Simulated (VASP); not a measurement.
# CaS (Fm-3m) in VASP: single point with r2SCANh

Aim: the single point of CaS with r2SCANh.

All numbers are computed with VASP 6.6.1; they aren't measurements. Logs are shortened: lines on timing, memory, paths and dates and some standing lists are left out, and cuts for length are marked.

## 1. The cell of the first run

It takes space group Fm-3m (No. 225, cubic). Conventional cell: a = 5.690 Å, b = 5.690 Å, c = 5.690 Å, α = 90.00°, β = 90.00°, γ = 90.00°. Within 3.7 Å of Ca (site symmetry m-3m) lie 6 S at 2.85 Å. Within 3.7 Å of S (site symmetry m-3m) lie 6 Ca at 2.85 Å.

## 2. Single point, r2SCANh

The input, POSCAR:

```
CaS
1.0
    0.0000000000      2.8451500000      2.8451500000
    2.8451500000      0.0000000000      2.8451500000
    2.8451500000      2.8451500000      0.0000000000
Ca S
1 1
Direct
    0.0000000000      0.0000000000      0.0000000000
    0.5000000000      0.5000000000      0.5000000000
```

The input, INCAR.step1:

```
ALGO = Normal
EDIFF = 1E-5
ENCUT = 440
GGA = PE
GGA_COMPAT = F
ISIF = 2
ISMEAR = 0
LASPH = T
LREAL = F
LUSENCCL = F
LWAVE = T
NBANDS = 15
NELM = 120
PREC = Accurate
SIGMA = 0.02
```

The input, INCAR.step2:

```
AEXX = 0.1
ALGO = Normal
EDIFF = 1E-6
ENCUT = 440
GGA_COMPAT = F
ISIF = 2
ISMEAR = 0
ISTART = 1
LASPH = T
LCHARG = T
LELF = T
LHFCALC = T
LMIXTAU = T
LREAL = F
LUSENCCL = F
LVHAR = T
LWAVE = F
METAGGA = R2SCAN
NBANDS = 15
NELM = 120
PREC = Accurate
PRECFOCK = Normal
SIGMA = 0.02
```

The input, KPOINTS:

```
k-points
0
Gamma
  6 6 6
```

Potentials or basis: VASP PAW PBE potentials, release 64 (Ca_sv, S).

The run is started by

```console
$ cat potpaw_PBE.64/Ca_sv/POTCAR potpaw_PBE.64/S/POTCAR > POTCAR
$ cp INCAR.step1 INCAR
$ mpirun -np 1 vasp_std > vasp.out
$ cp INCAR.step2 INCAR
$ mpirun -np 1 vasp_std > vasp.out
```

OUTCAR:

```text
AEXX = 0.1
   EDIFF = 1E-6
   ENCUT = 440
   ISIF = 2
   ISMEAR = 0
   ISTART = 1
   LASPH = T
   LHFCALC = T
   LREAL = F
   METAGGA = R2SCAN
   NELM = 120
   PREC = Accurate
   PRECFOCK = Normal

 ion  position               nearest neighbor table
   1  0.000  0.000  0.000-   2 2.85   2 2.85   2 2.85   2 2.85   2 2.85   2 2.85
   2  0.500  0.500  0.500-   1 2.85   1 2.85   1 2.85   1 2.85   1 2.85   1 2.85

  LATTYP: Found a face centered cubic cell.
 ALAT       =     5.6903000000

  Lattice vectors:

 A1 = (   0.0000000000,   2.8451500000,   2.8451500000)
 A2 = (   2.8451500000,   0.0000000000,   2.8451500000)
 A3 = (   2.8451500000,   2.8451500000,   0.0000000000)

Analysis of symmetry for initial positions (statically):
=====================================================================
 Subroutine PRICEL returns:
 Original cell was already a primitive cell.

 Routine SETGRP: Setting up the symmetry group for a
 face centered cubic supercell.

 Subroutine GETGRP returns: Found 48 space group operations
 (whereof 48 operations were pure point group operations)
 out of a pool of 48 trial point group operations.

The static configuration has the point symmetry O_h .

Analysis of symmetry for dynamics (positions and initial velocities):
=====================================================================
 Subroutine PRICEL returns:
 Original cell was already a primitive cell.

 Routine SETGRP: Setting up the symmetry group for a
 face centered cubic supercell.

 Subroutine GETGRP returns: Found 48 space group operations
 (whereof 48 operations were pure point group operations)
 out of a pool of 48 trial point group operations.

The dynamic configuration has the point symmetry O_h .

 Subroutine INISYM returns: Found 48 space group operations
 (whereof 48 operations are pure point group operations),
 and found     1 'primitive' translations

----------------------------------------------------------------------------------------

                                     Primitive cell

  volume of cell :      46.0623

  direct lattice vectors                    reciprocal lattice vectors
     0.000000000  2.845150000  2.845150000    -0.175737659  0.175737659  0.175737659
     2.845150000  0.000000000  2.845150000     0.175737659 -0.175737659  0.175737659
     2.845150000  2.845150000  0.000000000     0.175737659  0.175737659 -0.175737659

  length of vectors
     4.023649717  4.023649717  4.023649717     0.304386554  0.304386554  0.304386554

  position of ions in fractional coordinates (direct lattice)
[... 90 lines left out ...]
     AMIX_MAG =   1.60;   BMIX_MAG =  1.00
  volume/ion in A,a.u.               =      23.03       155.42
  Fermi-wavevector in a.u.,A,eV,Ry     =   1.150799  2.174696 18.018732  1.324339
  Thomas-Fermi vector in A             =   2.287461
   LORBIT       =      0    0 simple, 1 ext, 2 COOP (PROOUT), +10 PAW based schemes
   METAGGA = R2SCAN    functional components
   LHFCALC =     T    Hartree Fock is set to
   PRECFOCK=normal    Normal, Fast or Accurate (Low or Medium for compatibility)
   ENCUT4O =  -1.0   cutoff for four orbital integrals eV
   NKREDX  =     1    reduce k-point grid by
   NKREDY  =     1    reduce k-point grid by
   NKREDZ  =     1    reduce k-point grid by
   AEXX    =    0.1000 exact exchange contribution
   HFSCREEN=    0.0000 screening length (either q_TF or 0.3 A-1)
   HFSCREENC=   0.0000 screening length for correlation (either q_TF or 0.3 A-1)
   ENCUTFOCK=  -1.0 apply spherical cutoff to Coloumb kernel
   IVDW    =     0    specifies the selected vdW correction
   LEPSILON=     F    determine dielectric tensor
   LRPA    =     F    only Hartree local field effects (RPA)
 non-spin polarized calculation
 Gauss-broadening in eV      SIGMA  =   0.02
  energy-cutoff  :      440.00
  volume of cell :       46.06
 maximum number of plane-waves:       982
  NGX = 24; NGY = 24; NGZ = 24

 number of electron      15.9999999 magnetization

 Free energy of the ion-electron system (eV)
  ---------------------------------------------------
  ext. energy  EPLUGINS =         0.00000000
  ---------------------------------------------------
  free energy    TOTEN  =       -19.70623534 eV

  energy without entropy =      -19.70623534  energy(sigma->0) =      -19.70623534

 E-fermi :   2.3688     XC(G=0):  -8.9405

 val. band max:        2.1509342300   @ k =   0.0000   0.0000   0.0000
 cond. band min:       5.5788434815   @ k =   0.5000   0.5000   0.0000
 fundamental gap:      3.4279092515
 Fermi energy:         2.3688221189

 k-point     1 :       0.0000    0.0000    0.0000
  band No.  band energies     occupation
      1     -39.5720      2.00000
      2     -19.2016      2.00000
      3     -19.2016      2.00000
      4     -19.2016      2.00000
      5     -10.0779      2.00000
      6       2.1509      2.00000
      7       2.1509      2.00000
      8       2.1509      2.00000
      9       7.5655      0.00000
     10       7.5655      0.00000
     11       7.5655      0.00000
     12       7.6531      0.00000
     13       8.2319      0.00000
     14       8.2319      0.00000
[... 257 lines left out ...]
      2     -19.3109      2.00000
      3     -19.2721      2.00000
      4     -19.2613      2.00000
      5      -9.3090      2.00000
      6      -0.0456      2.00000
      7       0.6673      2.00000
      8       0.6993      2.00000
      9       6.9824      0.00000
     10       9.4699      0.00000
     11       9.4856      0.00000
     12      10.2016      0.00000
     13      10.5193      0.00000
     14      11.5176      0.00000
     15      13.6763      0.00000

------------------------ aborting loop because EDIFF is reached ----------------------------------------

  FORCE on cell =-STRESS in cart. coord.  units (eV):
  Direction    XX          YY          ZZ          XY          YZ          ZX
  --------------------------------------------------------------------------------------
  -------------------------------------------------------------------------------------
  Total        0.1167586      0.1167586      0.1167586      0.0000000      0.0000000     -0.0000000
  in kB        4.0611946      4.0611946      4.0611946      0.0000000      0.0000000     -0.0000000
  external PRESSURE =       4.0611946 kB  Pullay stress =       0.0000000 kB

 VOLUME and BASIS-vectors are now :
 -----------------------------------------------------------------------------
  energy-cutoff  :      440.00
  volume of cell :       46.06
      direct lattice vectors                 reciprocal lattice vectors
     0.000000000  2.845150000  2.845150000    -0.175737659  0.175737659  0.175737659
     2.845150000  0.000000000  2.845150000     0.175737659 -0.175737659  0.175737659
     2.845150000  2.845150000  0.000000000     0.175737659  0.175737659 -0.175737659

 POSITION                                       TOTAL-FORCE (eV/Angst)
 -----------------------------------------------------------------------------------
      0.00000      0.00000      0.00000         0.000000     -0.000000     -0.000000
      2.84515      2.84515      2.84515         0.000000      0.000000      0.000000
 -----------------------------------------------------------------------------------
    total drift:                               -0.000000     -0.000000     -0.000000

  FREE ENERGIE OF THE ION-ELECTRON SYSTEM (eV)
  ---------------------------------------------------
  free  energy   TOTEN  =       -19.7062353428 eV

  energy  without entropy=      -19.7062353428  energy(sigma->0) =      -19.70623534
```

OUTCAR.step1:

```text
EDIFF = 1E-5
   ENCUT = 440
   GGA = PE
   ISIF = 2
   ISMEAR = 0
[... 498 lines left out ...]
 -----------------------------------------------------------------------------------
      0.00000      0.00000      0.00000         0.000000     -0.000000     -0.000000
      2.84515      2.84515      2.84515         0.000000      0.000000      0.000000
 -----------------------------------------------------------------------------------
    total drift:                                0.000000      0.000000      0.000000

  FREE ENERGIE OF THE ION-ELECTRON SYSTEM (eV)
  ---------------------------------------------------
  free  energy   TOTEN  =       -10.3618960675 eV

  energy  without entropy=      -10.3618960675  energy(sigma->0) =      -10.36189607
```

Wall time 39 min (1 × NVIDIA H100 80GB with 1 thread of AMD EPYC 7R13 (Zen 3), shared host); peak memory 1.2 GiB.

Results:

* Free energy: -19.7062 eV
* Pressure: 0.4 GPa
* Band gap on the k mesh: 3.43 eV (least direct gap 4.30 eV)

Levels at points of the mesh, in eV from the valence-band top:
```
           k point  band 5  band 6  band 7  band 8  band 9  band 10  band 11  band 12
(0.00, 0.00, 0.00)  -12.23    0.00    0.00    0.00    5.41     5.41     5.41     5.50
(0.50, 0.00, 0.00)  -11.35   -3.25   -1.20   -1.20    6.37     7.55     7.72     7.72
(0.50, 0.50, 0.00)  -11.55   -2.44   -0.87   -0.87    3.43     7.02     7.40     8.35
```

Caveat: the PAW data sets were made with another functional, which shifts forces and pressure a little.
